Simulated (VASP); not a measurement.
# BaFeO3 (Pm-3m) in VASP: notebook

The runs below take BaFeO3 through density of states, electric field gradients, with PBE.

Program: VASP 6.6.1. These are calculated values, not measurements. Logs are shortened: lines on timing, memory, paths and dates and some standing lists are left out, and cuts for length are marked.

## (1) Starting point

The structure is cubic, space group Pm-3m (No. 221). Conventional cell: a = 4.020 Å, b = 4.020 Å, c = 4.020 Å, α = 90.00°, β = 90.00°, γ = 90.00°. Ba (site symmetry m-3m) has 12 O at 2.84 Å as nearest neighbours. Fe (site symmetry m-3m) has 6 O at 2.01 Å as nearest neighbours. O (site symmetry 4/mmm) has 2 Fe at 2.01 Å as nearest neighbours.

## (2) Density of states, PBE, collinear spin, typed start

File POSCAR:

```
BaFeO3
1.0
    4.0200000000      0.0000000000      0.0000000000
    0.0000000000      4.0200000000      0.0000000000
    0.0000000000      0.0000000000      4.0200000000
Ba Fe O
1 1 3
Direct
    0.0000000000      0.0000000000      0.0000000000
    0.5000000000      0.5000000000      0.5000000000
    0.5000000000      0.5000000000      0.0000000000
    0.0000000000      0.5000000000      0.5000000000
    0.5000000000      0.0000000000      0.5000000000
```

File INCAR.step1:

```
ALGO = Normal ; EDIFF = 1E-7
ENCUT = 520 ; GGA = PE
ISIF = 2 ; ISMEAR = -1
ISPIN = 2 ; LASPH = True
LCHARG = True ; LMAXMIX = 4
LREAL = False ; LWAVE = False
MAGMOM = 0 3 0 0 0 ; NBANDS = 30
NELM = 150 ; PREC = Accurate
SIGMA = 0.03
```

File KPOINTS.step1:

```
k-points
0
Gamma
  7 7 7
```

File INCAR.step2:

```
ALGO = Normal ; EDIFF = 1E-7
ENCUT = 520 ; GGA = PE
ICHARG = 11 ; ISIF = 2
ISMEAR = -5 ; ISPIN = 2
LASPH = True ; LCHARG = False
LMAXMIX = 4 ; LORBIT = 11
LREAL = False ; LWAVE = False
MAGMOM = 0 3 0 0 0 ; NBANDS = 30
NEDOS = 2001 ; NELM = 150
PREC = Accurate ; SIGMA = 0.03
```

File KPOINTS.step2:

```
k-points
0
Gamma
  11 11 11
```

Potentials or basis: VASP PAW PBE potentials, release 64 (Ba_sv, Fe, O).

Launch:

```bash
cat potpaw_PBE.64/Ba_sv/POTCAR potpaw_PBE.64/Fe/POTCAR potpaw_PBE.64/O/POTCAR > POTCAR
cp INCAR.step1 INCAR
cp KPOINTS.step1 KPOINTS
mpirun -np 1 vasp_std > vasp.out
cp INCAR.step2 INCAR
cp KPOINTS.step2 KPOINTS
mpirun -np 1 vasp_std > vasp.out
```

OUTCAR:

```text
EDIFF = 1E-7
   ENCUT = 520
   GGA = PE
   ICHARG = 11
   ISIF = 2
   ISMEAR = -5
   ISPIN = 2
   LASPH = True
   LORBIT = 11
   LREAL = False
   NELM = 150
   PREC = Accurate

 ion  position               nearest neighbor table
   1  0.000  0.000  0.000-   3 2.84   4 2.84   5 2.84   4 2.84   5 2.84   3 2.84   4 2.84   4 2.84
                             3 2.84   5 2.84   5 2.84   3 2.84   2 3.48   2 3.48   2 3.48   2 3.48
   2  0.500  0.500  0.500-   3 2.01   4 2.01   5 2.01   3 2.01   5 2.01   4 2.01   1 3.48   1 3.48
                             1 3.48   1 3.48   1 3.48   1 3.48   1 3.48   1 3.48
   3  0.500  0.500  0.000-   2 2.01   2 2.01   1 2.84   1 2.84   1 2.84   1 2.84
   4  0.000  0.500  0.500-   2 2.01   2 2.01   1 2.84   1 2.84   1 2.84   1 2.84
   5  0.500  0.000  0.500-   2 2.01   2 2.01   1 2.84   1 2.84   1 2.84   1 2.84

  LATTYP: Found a simple cubic cell.
 ALAT       =     4.0200000000

  Lattice vectors:

 A1 = (   4.0200000000,   0.0000000000,   0.0000000000)
 A2 = (   0.0000000000,   4.0200000000,   0.0000000000)
 A3 = (   0.0000000000,   0.0000000000,   4.0200000000)

Analysis of symmetry for initial positions (statically):
=====================================================================
 Subroutine PRICEL returns:
 Original cell was already a primitive cell.

 Routine SETGRP: Setting up the symmetry group for a
 simple cubic supercell.

 Subroutine GETGRP returns: Found 48 space group operations
 (whereof 48 operations were pure point group operations)
 out of a pool of 48 trial point group operations.

The static configuration has the point symmetry O_h .

Analysis of symmetry for dynamics (positions and initial velocities):
=====================================================================
 Subroutine PRICEL returns:
 Original cell was already a primitive cell.

 Routine SETGRP: Setting up the symmetry group for a
 simple cubic supercell.

 Subroutine GETGRP returns: Found 48 space group operations
 (whereof 48 operations were pure point group operations)
 out of a pool of 48 trial point group operations.

The dynamic configuration has the point symmetry O_h .

Analysis of structural, dynamic, and magnetic symmetry:
=====================================================================
 Subroutine PRICEL returns:
 Original cell was already a primitive cell.

 Routine SETGRP: Setting up the symmetry group for a
 simple cubic supercell.

 Subroutine GETGRP returns: Found 48 space group operations
 (whereof 48 operations were pure point group operations)
 out of a pool of 48 trial point group operations.

The overall configuration has the point symmetry O_h .

 Subroutine INISYM returns: Found 48 space group operations
 (whereof 48 operations are pure point group operations),
 and found     1 'primitive' translations

----------------------------------------------------------------------------------------

                                     Primitive cell

  volume of cell :      64.9648

  direct lattice vectors                    reciprocal lattice vectors
     4.020000000  0.000000000  0.000000000     0.248756219  0.000000000  0.000000000
     0.000000000  4.020000000  0.000000000     0.000000000  0.248756219  0.000000000
     0.000000000  0.000000000  4.020000000     0.000000000  0.000000000  0.248756219

  length of vectors
     4.020000000  4.020000000  4.020000000     0.248756219  0.248756219  0.248756219

  position of ions in fractional coordinates (direct lattice)
     0.000000000  0.000000000  0.000000000
     0.500000000  0.500000000  0.500000000
     0.500000000  0.500000000  0.000000000
     0.000000000  0.500000000  0.500000000
     0.500000000  0.000000000  0.500000000

  ion indices of the primitive-cell ions
   primitive index   ion index
                 1           1
                 2           2
                 3           3
                 4           4
                 5           5

----------------------------------------------------------------------------------------

 KPOINTS: k-points

Automatic generation of k-mesh.
 Grid dimensions read from file:
 generate k-points for:   11   11   11

 Generating k-lattice:

  Cartesian coordinates                     Fractional coordinates (reciprocal lattice)
     0.022614202  0.000000000  0.000000000     0.090909091  0.000000000  0.000000000
     0.000000000  0.022614202  0.000000000     0.000000000  0.090909091  0.000000000
     0.000000000  0.000000000  0.022614202     0.000000000  0.000000000  0.090909091

  Length of vectors
     0.022614202  0.022614202  0.022614202

  Shift w.r.t. Gamma in fractional coordinates (k-lattice)
     0.000000000  0.000000000  0.000000000

 TETIRR: Found    651 inequivalent tetrahedra from     7986

 Subroutine IBZKPT returns following result:
 ===========================================

 Found     56 irreducible k-points:

 Following reciprocal coordinates:
            Coordinates               Weight
  0.000000  0.000000  0.000000      1.000000
  0.090909  0.000000  0.000000      6.000000
  0.181818  0.000000  0.000000      6.000000
  0.272727  0.000000  0.000000      6.000000
  0.363636  0.000000  0.000000      6.000000
  0.454545  0.000000  0.000000      6.000000
[... 16 lines left out ...]
  0.181818  0.090909  0.090909     24.000000
  0.272727  0.090909  0.090909     24.000000
 [... further k-points ...]
   k-points           NKPTS =     56   k-points in BZ     NKDIM =     56   number of bands    NBANDS=     30
   number of dos      NEDOS =   2001   number of ions     NIONS =      5
   total plane-waves  NPLWV =  27000
   dimension x,y,z NGX =    30 NGY =   30 NGZ =   30
   dimension x,y,z NGXF=    60 NGYF=   60 NGZF=   60
   ions per type =               1   1   3
   NGX,Y,Z   is equivalent  to a cutoff of  12.41, 12.41, 12.41 a.u.
   NGXF,Y,Z  is equivalent  to a cutoff of  24.81, 24.81, 24.81 a.u.
 SYSTEM =  unknown system
   PREC   = accura    normal or accurate (medium, high low for compatibility)
   ISTART =      0    job   : 0-new  1-cont  2-samecut
   ICHARG =     11    charge: 1-file 2-atom 10-const
   ISPIN  =      2    spin polarized calculation?
   LNONCOLLINEAR =      F non collinear calculations
   LSORBIT =      F    spin-orbit coupling
   LASPH  =      T    aspherical Exc in radial PAW
   ENCUT  =  520.0 eV  38.22 Ry    6.18 a.u.   7.47  7.47  7.47*2*pi/ulx,y,z
   NELM   =    150;   NELMIN=  2; NELMDL=  0     # of ELM steps
   EDIFF  = 0.1E-06   stopping-criterion for ELM
   LREAL  =      F    real-space projection
   EDIFFG = 0.1E-05   stopping-criterion for IOM
   NSW    =      0    number of steps for IOM
   IBRION =     -1    ionic relax: 0-MD 1-quasi-New 2-CG
   NFREE  =      0    steps in history (QN), initial steepest desc. (CG)
   ISIF   =      2    stress and relaxation
   ISYM   =      2    0-nonsym 1-usesym 2-fastsym
   POTIM  = 0.5000    time-step for ionic-motion
   TEBEG  =    0.0;   TEEND  =   0.0 temperature during run
   PSTRESS=    0.0 pullay stress
   NELECT =      36.0000    total number of electrons
   NUPDOWN=      -1.0000    fix difference up-down
   EMIN   =  10.00;   EMAX   =-10.00  energy-range for DOS
   EFERMI =   0.00;   METHOD = LEGACY
   ISMEAR =    -5;   SIGMA  =   0.03  broadening in eV -4-tet -1-fermi 0-gaus
   EFERMI_NEDOS =   21; number of points for ismear=-14 and -15
   IALGO  =     38    algorithm
   IMIX   =      4    mixing-type and parameters
     AMIX     =   0.40;   BMIX     =  1.00
     AMIX_MAG =   1.60;   BMIX_MAG =  1.00
  volume/ion in A,a.u.               =      12.99        87.68
  Fermi-wavevector in a.u.,A,eV,Ry     =   1.344672  2.541061 24.601267  1.808142
  Thomas-Fermi vector in A             =   2.472647
   LORBIT       =     11    0 simple, 1 ext, 2 COOP (PROOUT), +10 PAW based schemes
   GGA     = PE    functional components
   LHFCALC =     F    Hartree Fock is set to
   AEXX    =    0.0000 exact exchange contribution
   IVDW    =     0    specifies the selected vdW correction
   LEPSILON=     F    determine dielectric tensor
   LRPA    =     F    only Hartree local field effects (RPA)
 spin polarized calculation
 Fermi weights with tetrahedron method with Bloechl corrections
  energy-cutoff  :      520.00
  volume of cell :       64.96
 maximum number of plane-waves:      1777
 NGX is ok and might be reduce to    30

 number of electron      35.9999989 magnetization       3.8645080

 Free energy of the ion-electron system (eV)
  ---------------------------------------------------
  ext. energy  EPLUGINS =         0.00000000
  ---------------------------------------------------
  free energy    TOTEN  =       -34.35214763 eV

  energy without entropy =      -34.35214763  energy(sigma->0) =      -34.35214763

 E-fermi :   2.8121     XC(G=0): -11.0750

 val. band max:        2.8241081115   @ k =   0.2727   0.2727   0.1818
 cond. band min:       2.7138027185   @ k =   0.1818   0.1818   0.1818
 fundamental gap:     -0.1103053931
 Fermi energy:         2.8121078325

 spin component 1

 k-point     1 :       0.0000    0.0000    0.0000
  band No.  band energies     occupation
      1     -22.2808      1.00000
      2     -14.8853      1.00000
      3     -13.9041      1.00000
      4     -13.9041      1.00000
      5      -7.4636      1.00000
      6      -7.4636      1.00000
[... 22 lines left out ...]
     29      18.4818      0.00000
     30      18.4818      0.00000

 k-point     2 :       0.0909    0.0000    0.0000
  band No.  band energies     occupation
      1     -22.2723      1.00000
      2     -14.8857      1.00000
      3     -13.9223      1.00000
      4     -13.9015      1.00000
      5      -7.4492      1.00000
      6      -7.4492      1.00000
[... 718 lines left out ...]
 k-point    24 :       0.2727    0.0909    0.0909
  band No.  band energies     occupation
      1     -22.2041      1.00000
      2     -14.8786      1.00000
      3     -14.0147      1.00000
      4     -13.9064      1.00000
      5      -7.3981      1.00000
      6      -7.3911      1.00000
[... 22 lines left out ...]
     29      17.5532      0.00000
     30      18.0608      0.00000

 [... further k-points ...]

 spin component 2

 k-point     1 :       0.0000    0.0000    0.0000
  band No.  band energies     occupation
      1     -22.2643      1.00000
      2     -14.5766      1.00000
      3     -13.5506      1.00000
      4     -13.5506      1.00000
      5      -7.4368      1.00000
      6      -7.4368      1.00000
[... 22 lines left out ...]
     29      18.8546      0.00000
     30      18.8546      0.00000

 k-point     2 :       0.0909    0.0000    0.0000
  band No.  band energies     occupation
      1     -22.2561      1.00000
      2     -14.5775      1.00000
      3     -13.5717      1.00000
      4     -13.5479      1.00000
      5      -7.4225      1.00000
      6      -7.4225      1.00000
[... 718 lines left out ...]
 k-point    24 :       0.2727    0.0909    0.0909
  band No.  band energies     occupation
      1     -22.1900      1.00000
      2     -14.5721      1.00000
      3     -13.6832      1.00000
      4     -13.5557      1.00000
      5      -7.3691      1.00000
      6      -7.3586      1.00000
[... 22 lines left out ...]
     29      17.9701      0.00000
     30      18.4780      0.00000

 [... further k-points ...]

------------------------ aborting loop because EDIFF is reached ----------------------------------------

  FORCE on cell =-STRESS in cart. coord.  units (eV):
  Direction    XX          YY          ZZ          XY          YZ          ZX
  --------------------------------------------------------------------------------------
  -------------------------------------------------------------------------------------
  Total       -1.8182392     -1.8182392     -1.8182392      0.0000000      0.0000000     -0.0000000
  in kB      -44.8418423    -44.8418423    -44.8418423      0.0000000      0.0000000     -0.0000000
  external PRESSURE =     -44.8418423 kB  Pullay stress =       0.0000000 kB

 VOLUME and BASIS-vectors are now :
 -----------------------------------------------------------------------------
  energy-cutoff  :      520.00
  volume of cell :       64.96
      direct lattice vectors                 reciprocal lattice vectors
     4.020000000  0.000000000  0.000000000     0.248756219  0.000000000  0.000000000
     0.000000000  4.020000000  0.000000000     0.000000000  0.248756219  0.000000000
     0.000000000  0.000000000  4.020000000     0.000000000  0.000000000  0.248756219

 POSITION                                       TOTAL-FORCE (eV/Angst)
 -----------------------------------------------------------------------------------
      0.00000      0.00000      0.00000         0.000000      0.000000      0.000000
      2.01000      2.01000      2.01000         0.000000      0.000000      0.000000
      2.01000      2.01000      0.00000         0.000000      0.000000      0.000000
      0.00000      2.01000      2.01000         0.000000      0.000000      0.000000
      2.01000      0.00000      2.01000         0.000000      0.000000      0.000000
 -----------------------------------------------------------------------------------
    total drift:                                0.000000      0.000000     -0.000000

  FREE ENERGIE OF THE ION-ELECTRON SYSTEM (eV)
  ---------------------------------------------------
  free  energy   TOTEN  =       -34.3521476302 eV

  energy  without entropy=      -34.3521476302  energy(sigma->0) =      -34.35214763

 total charge

# of ion       s       p       d       tot
------------------------------------------
    1        2.005   5.646   0.305   7.956
    2        0.365   0.532   5.905   6.802
    3        1.568   3.372   0.000   4.940
    4        1.568   3.372   0.000   4.940
    5        1.568   3.372   0.000   4.940
--------------------------------------------------
tot          7.076  16.294   6.209  29.579

 magnetization (x)

# of ion       s       p       d       tot
------------------------------------------
    1        0.001   0.009   0.005   0.015
    2        0.021   0.017   3.058   3.096
    3        0.010   0.156   0.000   0.166
    4        0.010   0.156   0.000   0.166
    5        0.010   0.156   0.000   0.166
--------------------------------------------------
tot          0.054   0.493   3.062   3.609
```

Wall time 96 s (1 thread of Intel Xeon 6975P-C (Granite Rapids), shared host); peak memory 0.3 GiB.

What came out:

```
Net moment                                            : 3.86 μB per cell
Site moments                                          : Ba +0.01; Fe +3.10; O +0.17 μB
Valence electrons inside the program's atomic spheres : Ba 7.96; Fe 6.80; O 4.94
```

States per cell in windows of 1 eV (zero at the Fermi level; states under -8 eV left out):
| from (eV) | up | down | Fe2_d_up | Fe2_d_down | O3_p_up | O4_p_up | O5_p_up | O3_p_down |
| --- | --- | --- | --- | --- | --- | --- | --- | --- |
| -8.0 | 0.00 | 0.00 | 0.00 | 0.00 | 0.00 | 0.00 | 0.00 | 0.00 |
| -7.0 | 0.02 | 0.00 | 0.00 | 0.00 | 0.00 | 0.00 | 0.00 | 0.00 |
| -6.0 | 1.63 | 0.41 | 0.69 | 0.03 | 0.18 | 0.18 | 0.18 | 0.07 |
| -5.0 | 3.19 | 1.02 | 1.70 | 0.27 | 0.25 | 0.25 | 0.25 | 0.16 |
| -4.0 | 1.14 | 2.15 | 0.57 | 0.33 | 0.10 | 0.10 | 0.10 | 0.35 |
| -3.0 | 0.81 | 1.81 | 0.25 | 0.40 | 0.11 | 0.11 | 0.11 | 0.26 |
| -2.0 | 4.39 | 2.04 | 0.88 | 0.16 | 0.76 | 0.76 | 0.76 | 0.41 |
| -1.0 | 1.72 | 1.57 | 0.31 | 0.14 | 0.34 | 0.34 | 0.34 | 0.33 |
| 0.0 | 0.59 | 2.06 | 0.24 | 1.51 | 0.09 | 0.09 | 0.09 | 0.11 |
| 1.0 | 0.55 | 1.79 | 0.24 | 1.30 | 0.09 | 0.09 | 0.09 | 0.10 |
| 2.0 | 0.00 | 0.63 | 0.00 | 0.41 | 0.00 | 0.00 | 0.00 | 0.05 |
| 3.0 | 0.00 | 0.42 | 0.00 | 0.26 | 0.00 | 0.00 | 0.00 | 0.04 |
| 4.0 | 0.00 | 0.00 | 0.00 | 0.00 | 0.00 | 0.00 | 0.00 | 0.00 |
| 5.0 | 0.16 | 0.14 | 0.00 | 0.00 | 0.00 | 0.00 | 0.00 | 0.00 |
| 6.0 | 0.65 | 0.53 | 0.00 | 0.00 | 0.02 | 0.02 | 0.02 | 0.02 |
| 7.0 | 1.71 | 1.59 | 0.01 | 0.01 | 0.05 | 0.05 | 0.05 | 0.04 |

Caveat: a cell with one magnetic atom can't hold antiferromagnetic order, which such compounds often take; semilocal functionals often make such compounds metallic where correlation or magnetic order opens a gap, which also shifts bond lengths; tetrahedron occupations give inexact forces and stress in metals. The run has no spin-orbit coupling, so splittings on Ba are missing.

(Part 1 of 2 ends here.)
